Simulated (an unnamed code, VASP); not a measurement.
# SnPt in two plane-wave programs

One calculation is typed for both programs; each brings its own data sets and cutoff. How far apart do they land?

Main program and level: unnamed code; plane waves, with VASP 6.6.1 beside it; relaxation of cell and atoms at LDA.

### Step 1. Starting point

Symmetry: P6_3/mmc, No. 194, hexagonal system. The conventional cell has a = 4.108 Å, b = 4.108 Å, c = 5.450 Å, α = 90.00°, β = 90.00°, γ = 120.00°. Nearest to Sn lie 6 Pt at 2.74 Å. Nearest to Pt lie 2 Pt at 2.73 Å and 6 Sn at 2.74 Å. Farther neighbours are not listed.

Structure file:

```xyz
4
Lattice="4.1080 0.0000 0.0000 -2.0540 3.5576 0.0000 0.0000 0.0000 5.4500" Properties=species:S:1:pos:R:3 pbc="T T T"
Sn    0.0000    2.3718    1.3625
Sn    2.0540    1.1859    4.0875
Pt    0.0000    0.0000    0.0000
Pt    0.0000    0.0000    2.7250
```

### Step 2. VASP: relaxation of cell and atoms, LDA

The relaxed volume is the usual yardstick between codes: its relative difference is about their pressure difference at one cell divided by the bulk modulus.

Lines of VASP's logs that name or quote its potential files are left out.

INCAR reads:

```
SYSTEM = SnPt
PREC = Accurate
ENCUT = 520
EDIFF = 1E-06
NELM = 100
ISMEAR = -1
SIGMA = 0.05
LREAL = .FALSE.
ALGO = Normal
GGA = CA
NBANDS = 30
LORBIT = 11
LWAVE = .FALSE.
LCHARG = .FALSE.
KPAR = 2
IBRION = 2
NSW = 60
ISIF = 3
EDIFFG = -0.01
```

POSCAR reads:

```
SnPt
1.0
    4.1080000000      0.0000000000      0.0000000000
   -2.0540000000      3.5576323587      0.0000000000
    0.0000000000      0.0000000000      5.4500000000
Sn Pt
2 2
Direct
    0.3333333333      0.6666666667      0.2500000000
    0.6666666667      0.3333333333      0.7500000000
    0.0000000000      0.0000000000      0.0000000000
    0.0000000000      0.0000000000      0.5000000000
```

KPOINTS reads:

```
Automatic mesh
0
Gamma
6 6 4
0 0 0
```

PAW data sets: Sn_d and Pt (PBE family, release 64).

The run is started by

```console
> mpirun -np 2 vasp_std
```

Numbers of over 12 decimals in the logs are rounded to 6 here.

Log:

```text
[banner, memory and clock lines left out]
running    2 mpi-ranks, on    1 nodes
 distrk:  each k-point on    1 cores,    2 groups
 distr:  one band on    1 cores,    1 groups

 POSCAR found type information on POSCAR SnPt
 POSCAR found :  2 types and       4 ions
|                                                                             |
|               ----> ADVICE to this user running VASP <----                  |
|                                                                             |
|     You enforced a specific xc type in the INCAR file but a different       |
|     [... a line on the potential file left out ...]
|     I HOPE YOU KNOW WHAT YOU ARE DOING!                                     |
|                                                                             |

 LDA part: xc-table for (Slater(with rela. corr.)+CA(PZ))
 , standard interpolation
 POSCAR, INCAR and KPOINTS ok, starting setup
 FFT: planning ... GRIDC
 FFT: planning ... GRID_SOFT
 FFT: planning ... GRID
 WAVECAR not read
 entering main loop
       N       E                     dE             d eps       ncg     rms          rms(c)
DAV:   1     0.487720847900E+03    0.48772E+03   -0.23237E+04  1338   0.239E+03
DAV:   2     0.361467851255E+02   -0.45157E+03   -0.43117E+03  1278   0.622E+02
DAV:   3    -0.250441922760E+02   -0.61191E+02   -0.58080E+02  1412   0.179E+02
DAV:   4    -0.274941952782E+02   -0.24500E+01   -0.24340E+01  1472   0.384E+01
DAV:   5    -0.275729009400E+02   -0.78706E-01   -0.78648E-01  1672   0.712E+00    0.135E+01
DAV:   6    -0.266555497715E+02    0.91735E+00   -0.33313E+00  1374   0.123E+01    0.511E+00
DAV:   7    -0.265174799547E+02    0.13807E+00   -0.26937E-01  1604   0.564E+00    0.294E+00
DAV:   8    -0.264796027508E+02    0.37877E-01   -0.84569E-02  1570   0.232E+00    0.376E-01
DAV:   9    -0.264782215546E+02    0.13812E-02   -0.58199E-03  1588   0.880E-01    0.181E-01
DAV:  10    -0.264779696496E+02    0.25190E-03   -0.11305E-03  1596   0.390E-01    0.415E-02
DAV:  11    -0.264779661217E+02    0.35279E-05   -0.52495E-05  1536   0.573E-02    0.193E-02
DAV:  12    -0.264779647723E+02    0.13494E-05   -0.69357E-06  1464   0.288E-02    0.249E-03
DAV:  13    -0.264779648102E+02   -0.37866E-07   -0.48659E-07   768   0.495E-03
   1 F= -.26477965E+02 E0= -.26469425E+02  d E =-.264780E+02
[...]
2 F= -.26464685E+02 E0= -.26456740E+02  d E =0.132803E-01
[...]
3 F= -.26483535E+02 E0= -.26475235E+02  d E =-.557017E-02
[...]
4 F= -.26483534E+02 E0= -.26475239E+02  d E =-.556951E-02
 curvature:  -0.17 expect dE=-0.430E-04 dE for cont linesearch -0.270E-05
 ZBRENT: accuracy reached
 trial: gam= 0.03115 g(F)=  0.176E-47 g(S)=  0.257E-03 ort =-0.706E-03 (trialstep = 0.873E+00)
 search vector abs. value=  0.243E-03
 bond charge predicted
       N       E                     dE             d eps       ncg     rms          rms(c)
DAV:   1    -0.264844072586E+02   -0.87221E-03   -0.28845E-02  1362   0.124E+00    0.156E-01
DAV:   2    -0.264838336226E+02    0.57364E-03   -0.13749E-03  1440   0.417E-01    0.812E-02
DAV:   3    -0.264836754652E+02    0.15816E-03   -0.16700E-04  1792   0.160E-01    0.387E-02
DAV:   4    -0.264836309521E+02    0.44513E-04   -0.75073E-05  1970   0.102E-01    0.792E-03
DAV:   5    -0.264836313064E+02   -0.35431E-06   -0.15688E-05  1386   0.349E-02    0.266E-03
DAV:   6    -0.264836312652E+02    0.41235E-07   -0.44271E-07   630   0.633E-03
   5 F= -.26483631E+02 E0= -.26475421E+02  d E =-.969493E-04
 trial-energy change:   -0.000097  1 .order   -0.000103   -0.000205   -0.000001
 step:   0.8783(harm=  0.8773)  dis= 0.00000  next Energy=   -26.483631 (dE=-0.970E-04)
 reached required accuracy - stopping structural energy minimisation
```

From OUTCAR (step 2):

```text
ion  position               nearest neighbor table
   1  0.333  0.667  0.250-   3 2.74   4 2.74   3 2.74   4 2.74   3 2.74   4 2.74   2 3.61   2 3.61
                             2 3.61   2 3.61   2 3.61   2 3.61
   2  0.667  0.333  0.750-   3 2.74   4 2.74   3 2.74   4 2.74   3 2.74   4 2.74   1 3.61   1 3.61
                             1 3.61   1 3.61   1 3.61   1 3.61
   3  0.000  0.000  0.000-   4 2.73   4 2.73   1 2.74   2 2.74   1 2.74   2 2.74   2 2.74   1 2.74

  LATTYP: Found a hexagonal cell.
 ALAT       =     4.1080000000
 C/A-ratio  =     1.3266796495

 Subroutine GETGRP returns: Found 24 space group operations
 (whereof 12 operations were pure point group operations)

The static configuration has the point symmetry D_3d.
 The point group associated with its full space group is D_6h.

 Found     21 irreducible k-points:

   k-points           NKPTS =     21   k-points in BZ     NKDIM =     21   number of bands    NBANDS=     30

   dimension x,y,z NGX =    32 NGY =   32 NGZ =   42
   dimension x,y,z NGXF=    64 NGYF=   64 NGZF=   84

   ENCUT  =  520.0 eV  38.22 Ry    6.18 a.u.   7.64  7.64 10.13*2*pi/ulx,y,z

   NELECT =      48.0000    total number of electrons

 k-points in reciprocal lattice and weights: Automatic mesh
   0.00000000  0.00000000  0.00000000       0.007
   0.16666667 -0.00000000  0.00000000       0.042
   0.33333333  0.00000000  0.00000000       0.042
   0.50000000 -0.00000000  0.00000000       0.021
   0.16666667  0.16666667  0.00000000       0.042
   0.33333333  0.16666667  0.00000000       0.083
   0.33333333  0.33333333  0.00000000       0.014
   0.00000000  0.00000000  0.25000000       0.014
   0.16666667 -0.00000000  0.25000000       0.083
[...]
0.33333333  0.16666667  0.50000000       0.083
   0.33333333  0.33333333  0.50000000       0.014

 average (electrostatic) potential at core
       1 -96.8387       2 -96.8387       3 -64.3272       4 -64.3272

 E-fermi :   9.7410

 k-point     1 :       0.0000    0.0000    0.0000
  band No.  band energies     occupation
    ...
     18       5.5230      2.00000
     19       6.4916      2.00000
     20       6.4916      2.00000
     21       7.8274      2.00000
     22       7.8274      2.00000
     23      11.0710      0.00000
     24      11.5219      0.00000
     25      11.5219      0.00000
     26      13.5641      0.00000
     27      14.5526      0.00000
    ...

 k-point     2 :       0.1667   -0.0000    0.0000
  band No.  band energies     occupation
    ...
     19       6.2660      2.00000
     20       6.5864      2.00000
     21       7.7823      2.00000
     22       7.8329      2.00000
     23       9.4500      1.99408
     24      10.6907      0.00000
     25      10.8575      0.00000
     26      12.9131      0.00000
     27      14.4806      0.00000
     28      15.1284      0.00000
    ...

 k-point     3 :       0.3333    0.0000    0.0000
  band No.  band energies     occupation
    ...
     21       7.3675      2.00000
     22       7.7075      2.00000
     23       7.8476      2.00000
     24       9.1546      1.99998
     25       9.7865      0.57429
     26      11.6544      0.00000
     27      13.0294      0.00000
     28      14.8313      0.00000
     29      15.8975      0.00000
     30      16.3796      0.00000

  Total        0.0186891      0.0186891      0.0266490      0.0000000      0.0000000      0.0000000
  in kB        0.3801549      0.3801549      0.5420686      0.0000000      0.0000000      0.0000000
  external PRESSURE =       0.4341262 kB  Pullay stress =       0.0000000 kB

  energy-cutoff  :      520.00
  volume of cell :       78.77
      direct lattice vectors                 reciprocal lattice vectors
     4.098525809  0.000000000  0.000000000     0.243990168  0.140867789 -0.000000000
    -2.049262904  3.549427468 -0.000000000     0.000000000  0.281735578  0.000000000
     0.000000000  0.000000000  5.414421728    -0.000000000  0.000000000  0.184691930

 POSITION                                       TOTAL-FORCE (eV/Angst)
 -----------------------------------------------------------------------------------
     -0.00000      2.36628      1.35361         0.000000      0.000000      0.000000
      2.04926      1.18314      4.06082        -0.000000      0.000000     -0.000000
      4.09853      0.00000      0.00000        -0.000000      0.000000      0.000000
      4.09853      0.00000      2.70721        -0.000000      0.000000      0.000000
 -----------------------------------------------------------------------------------
    total drift:                               -0.000000      0.000000      0.000000

  FREE ENERGIE OF THE ION-ELECTRON SYSTEM (eV)
  ---------------------------------------------------
  free  energy   TOTEN  =       -26.4836312652 eV

  energy  without entropy=      -26.4672103013  energy(sigma->0) =      -26.47542078

 reached required accuracy - stopping structural energy minimisation

 total charge
# of ion       s       p       d       tot
------------------------------------------
    1        1.122   1.152  10.075  12.349
    2        1.122   1.152  10.075  12.349
    3        0.699   0.595   8.196   9.490
    4        0.699   0.595   8.196   9.490
--------------------------------------------------
tot          3.641   3.493  36.543  43.677

[... 3 further parts left out ...]
```

CONTCAR:

```
SnPt
   1.00000000000000
     4.0985258087145588    0.0000000000000000    0.0000000000000000
    -2.0492629043572794    3.5494274683668179   -0.0000000000000000
     0.0000000000000000    0.0000000000000000    5.4144217279860358
  Sn              Pt
     2     2
Direct
     0.3333333332999970    0.6666666667000030    0.2500000000000000
     0.6666666667000030    0.3333333332999970    0.7500000000000000
     1.0000000000000000    0.0000000000000000    0.0000000000000000
     1.0000000000000000    0.0000000000000000    0.5000000000000000
```

### Step 3. The unnamed code: relaxation of cell and atoms, LDA

The unnamed code runs on its default PAW (the set named soft_2) files.

The same cell, functional (in two slightly different forms), mesh and smearing now go to the unnamed code, which takes its cutoff from its data sets.

input.yaml reads:

```yaml
crystal:
  lattice:
    - [4.108, 0.0, 0.0]
    - [-2.054, 3.5576323587, 0.0]
    - [0.0, 0.0, 5.45]
  atoms:
    - { symbol: Sn, position: [0.3333333333, 0.6666666667, 0.25] }
    - { symbol: Sn, position: [0.6666666667, 0.3333333333, 0.75] }
    - { symbol: Pt, position: [0.0, 0.0, 0.0] }
    - { symbol: Pt, position: [0.0, 0.0, 0.5] }
hamiltonian:
  xc: lda
  pseudopotentials: { kind: paw }
kpoints:
  mp_grid: { grid: [6, 6, 4] }
scf:
  occupations: { method: fermi_dirac, width: 0.05 }
relax:
  f_tol: 0.01
  max_steps: 60
  cell: { stress_tol: 0.05 }
output:
  forces: true
  stress: true
```

The run is started by

```console
> dft run input.yaml --threads 4 --pin off --max-ram 9216MiB --backend cpu --events-out ev --progress --plain --runs-dir out
```

Log:

```text
Engine: dft, aarch64-unknown-linux-gnu
Pseudopotentials: kind: paw
Pseudopotential: Sn, paw, valence charge 14, recommended cutoff 420 eV (normal), Sn.paw
Pseudopotential: Pt, paw, valence charge 18, recommended cutoff 420 eV (normal), Pt.paw
Functional definition: SPW92
  exchange = slater_x
  correlation = pw_c
Crystal: 4 atoms, lattice volume = 79.650 Å³
Basis set: ecut = 420 eV, 1555 PW (Γ)
Bands: 39, of which v1, the nominal top of the filled ones, is band 32 counted from 1 (31 counted from 0)
Symmetry: 24 space group operations
Space group: P63/mmc (ITA 194), of the structure as read, at distance tolerance 4.3e-5 Å
k-points: 21 of 144
Non-local potential: Sn, projectors of the file, l = 0: 2, l = 1: 2, l = 2: 2, l = 3: 2
Non-local potential: Pt, projectors of the file, l = 0: 3, l = 1: 2, l = 2: 2, l = 3: 1
PAW form: soft (Blöchl's): semilocal exchange-correlation on the pseudo side does not see the compensation charge
PAW frozen core: Sn, regenerated for the run's functional, and the local potential with it (the file was generated under x = pbe(κ = 0.804, μ = 0.219515), c = pbe(β = 0.066725))
PAW frozen core: Pt, regenerated for the run's functional, and the local potential with it (the file was generated under x = pbe(κ = 0.804, μ = 0.219515), c = pbe(β = 0.066725))
PAW one-centre angular grid: Sn, 590 points (default); XC on 64 Gauss nodes
PAW one-centre angular grid: Pt, 590 points (default); XC on 64 Gauss nodes
Initial density: superposition of atomic densities (neutral atoms: chi_scale 0, normalization atom), corrected by the library's trained network
Initial wavefunctions: pseudopotential atomic-orbital guess
Functional: x = slater, c = lda
SCF iter   1: F=—  HF=-36251.402753 eV  |F-HF|=—  |Δ(HF+E_count)|=         —  Δρ=7.59e-3  dr2=2.97e-2  ethr=1.77e-3  ⟨swp⟩=6.8  Hψ=3326  notcnv=0  defer=2
preconditioner: auto → LDOS  [metal: Δε(μ)=0.089 eV  Ē_g=15.723 eV  σ=0.050 eV  W_gap=0.41  n_scr=22 (ndim 8)  ℏωp=28.8 eV  f_vac=0.012  D(μ)=2.10/eV (n_scr^D=20)  β→1.0]
SCF iter   2: F=—  HF=-36251.396981 eV  |F-HF|=—  |Δ(HF+E_count)|=   5.77e-3  Δρ=3.39e-3  dr2=7.38e-3  ethr=4.65e-5  ⟨swp⟩=2.0  Hψ=1609  notcnv=0  defer=29
SCF iter   3: F=—  HF=-36251.392347 eV  |F-HF|=—  |Δ(HF+E_count)|=   4.63e-3  Δρ=7.48e-4  dr2=2.60e-4  ethr=1.15e-5  ⟨swp⟩=2.0  Hψ=1412  notcnv=0  defer=29
SCF iter   4: F=—  HF=-36251.392241 eV  |F-HF|=—  |Δ(HF+E_count)|=   1.06e-4  Δρ=9.42e-5  dr2=5.09e-6  ethr=4.06e-7  ⟨swp⟩=2.4  Hψ=1416  notcnv=0  defer=29
SCF iter   5: F=—  HF=-36251.392237 eV  |F-HF|=—  |Δ(HF+E_count)|=   3.71e-6  Δρ=1.96e-5  dr2=2.79e-7  ethr=7.96e-9  ⟨swp⟩=2.3  Hψ=1384  notcnv=0  defer=29
SCF iter   6: F=-36251.392237 eV  HF=-36251.392237 eV  |F-HF|=2.71e-9  |Δ(HF+E_count)|=   6.05e-8  Δρ=3.65e-6  dr2=6.94e-9  ethr=1.56e-10  ⟨swp⟩=4.9  Hψ=2949  notcnv=0
SCF 1 converged in 6 iterations: F = -36251.392237 eV  dr2 = 6.94e-9
  greatest PAW one-centre occupation: 1.000 electrons in one spin orbital (limit 2), on the Pt atom at site 3 (counted from 0), in its partial waves of l = 0
relax step   1: F+E_penalty+E_count = -36251.39223712 eV  Δ(F+E_penalty+E_count) = +0.000e0 eV  max|allowed force component| = 4.626e-18 eV/Å  Δτ_max = 0.0000 Å  P = -2.482 GPa  Ω = 79.650 Å³  (6 SCF iters, dr2 threshold 1.00e-7 eV, accepted)
[...]
relax step   2: F+E_penalty+E_count = -36251.36626546 eV  Δ(F+E_penalty+E_count) = +2.597e-2 eV  max|allowed force component| = 9.252e-18 eV/Å  Δτ_max = 0.0000 Å  P = +5.147 GPa  Ω = 76.177 Å³  energy of the carried Pulay correction = +1.693e-3 eV  (6 SCF iters, dr2 threshold 4.00e-7 eV, rejected (line search))
[...]
relax step   3: F+E_penalty+E_count = -36251.40366625 eV  Δ(F+E_penalty+E_count) = -1.143e-2 eV  max|allowed force component| = 4.048e-18 eV/Å  Δτ_max = 0.0000 Å  P = -0.177 GPa  Ω = 78.486 Å³  energy of the carried Pulay correction = +5.594e-4 eV  (7 SCF iters, accepted)
[...]
relax step   4: F+E_penalty+E_count = -36251.40376583 eV  Δ(F+E_penalty+E_count) = -9.958e-5 eV  max|allowed force component| = 7.626e-30 eV/Å  Δτ_max = 0.0000 Å  P = -0.003 GPa  Ω = 78.407 Å³  energy of the carried Pulay correction = +5.972e-4 eV  (3 SCF iters, dr2 threshold 2.02e-7 eV, accepted)
[...]
relax step   5: F+E_penalty+E_count = -36251.40318396 eV  Δ(F+E_penalty+E_count) = +5.819e-4 eV  max|allowed force component| = 4.048e-18 eV/Å  Δτ_max = 0.0000 Å  P = +0.001 GPa  Ω = 78.407 Å³  stress off target by 4.68e-3 GPa  SCF on the basis re-selected at this cell (its energy is not comparable with the rows above)  (4 SCF iters)
basis re-selected at this cell: Δ(F+E_penalty+E_count) = +5.819e-4 eV, ΔP = +0.004 GPa vs the last step (what re-selecting the basis moved, of the pressure what is left beyond the Pulay correction that the steps carried, after the strain that the cell walked since its last selection, with what the two solves' SCF thresholds leave and, on support functions, any second-order correction that the steps lacked; it is no m [...]
SCF converged after 4 iterations
Free energy (F): -36251.403184 eV
Harris-Foulkes:  -36251.403184 eV  (|F-HF|=2.18e-11)
Internal energy: -36251.386919 eV  (E = F + TS)
E sigma→0 (E₀):  -36251.395051 eV
Entropy (-TS):   -0.016265 eV (-4.066 meV/atom)
Fermi energy:    16.324146 eV
--- Per-component energies (eV) ---
  E_band       = -535.610315
  E_kinetic    = 1661.871146
  E_local      = -5427.114210  (includes V_loc(G=0)·N_el)
  E_nonlocal   = 359.018313
  E_hartree    = 2494.555865
  E_xc         = -1281.032483
  E_vxc        = -806.172256  (∫ρ·V_xc dr)
  E_paw        = -26352.534477  (= ΣΔE_a)
  E_vpaw       = -1312.325363  (= ΣTr[D̂ρ^β])
  E_aug_tail   = 0.000366  (compensation charges beyond the density's cutoff)
  E_ewald      = -7707.928976
  E_core_change = 1.777535  (= ΣΔE_core)
  E_smearing   = -0.016265  (= −TS)
  E_closure    = 0.000000  (closes the sum)
  Σ components = -36251.403184   (vs F -36251.403184, Δ=0.00e0)
--- Forces (eV/Å), atoms counted from 1 ---
  atom   1  Sn     0.00000000    -0.00000000     0.00000000
  atom   2  Sn    -0.00000000     0.00000000     0.00000000
  atom   3  Pt     0.00000000     0.00000000     0.00000000
  atom   4  Pt     0.00000000    -0.00000000     0.00000000
  max |Σ_I F_I| component: 2.31e-18 eV/Å
--- Stress (GPa, compression-positive) ---
       -0.001206       0.000000       0.000000
        0.000000      -0.001206      -0.000000
        0.000000      -0.000000       0.004679
  P = ⅓ Tr σ = 0.0008 GPa (0.008 kbar)
--- Relaxed structure (4 steps of the walk, 3 accepted, 1 SCFs on fresh bases) ---
  F+E_penalty+E_count = -36251.40318396 eV   max|allowed force component| = 4.048e-18 eV/Å   (the final SCF, on the basis selected at the relaxed cell)
  cell:  # Å, volume = 78.4073 Å³
    - [4.093122, 0.0, 0.0]
    - [-2.046561, 3.544748, 0]
    - [0.0, 0, 5.404017]
  atoms:
    - { symbol: Sn, position: [0.333333, 0.666667, 0.25] }
    - { symbol: Sn, position: [0.666667, 0.333333, 0.750000] }
    - { symbol: Pt, position: [0, 0, 0] }
    - { symbol: Pt, position: [0, 0, 0.5] }
```

Run time: 8.9 s. Hardware: 4 threads of Arm Neoverse N1, shared host; peak memory 0.41 GiB.

### Step 4. Side by side

Known differences besides the potentials themselves: the two LDA forms differ slightly; both relaxations stop at a tolerance, which leaves soft axes loose, and VASP keeps its plane-wave basis; the data sets hold 64 valence electrons in the unnamed code (default PAW (the set named soft_2) files) and 48 in VASP; the cutoff is 420 eV in the unnamed code and 520 eV in VASP; the unnamed code makes its cores anew for this functional, VASP keeps those of its PBE data sets; VASP's log shows a relativistic correction to its local exchange, the unnamed code's none; the unnamed code adds a Pulay correction to the stress that steers its cell, VASP none. Total energies have different zeros and are not compared.

The two programs side by side:

```csv
quantity,unnamed code,VASP,difference
volume (Å³),78.41,78.77,-0.46 %
"edge a after relaxation, in the typed setting (Å)",4.093,4.098,-0.13 %
"edge c after relaxation, in the typed setting (Å)",5.404,5.414,-0.19 %
```

The walks stopped with 0.00 GPa left in the unnamed code and 0.04 GPa in VASP; each walk ends within a tolerance, so the volume difference is uncertain by about these residues over the bulk modulus, most in soft cells.

### Step 5. Results

```yaml
difference_in_volume_relaxation_of_cell_and_atoms_lda: -0.46 %
```

In words: The difference in volume is -0.46 % (relaxation of cell and atoms, LDA), within the 1.2 % picked in this series as the mark of a large difference, as far as the stopping tolerances let one tell. Such differences can come from data sets, numerical settings and the points named under the comparisons, not from the functional's error against experiment.

[Lines on the potential files, build, host, timing and source positions are cut from VASP's logs without a mark.]

[Logs are printed without paths, hosts, clocks, repeated set-up lines and the standing remarks that a program may print on its own settings, such as how far it seeks lower states.]

[Hosts, paths, dates, database ids (printed as entryN), source tags and the programs' standing remarks are cut or masked in the printed files.]
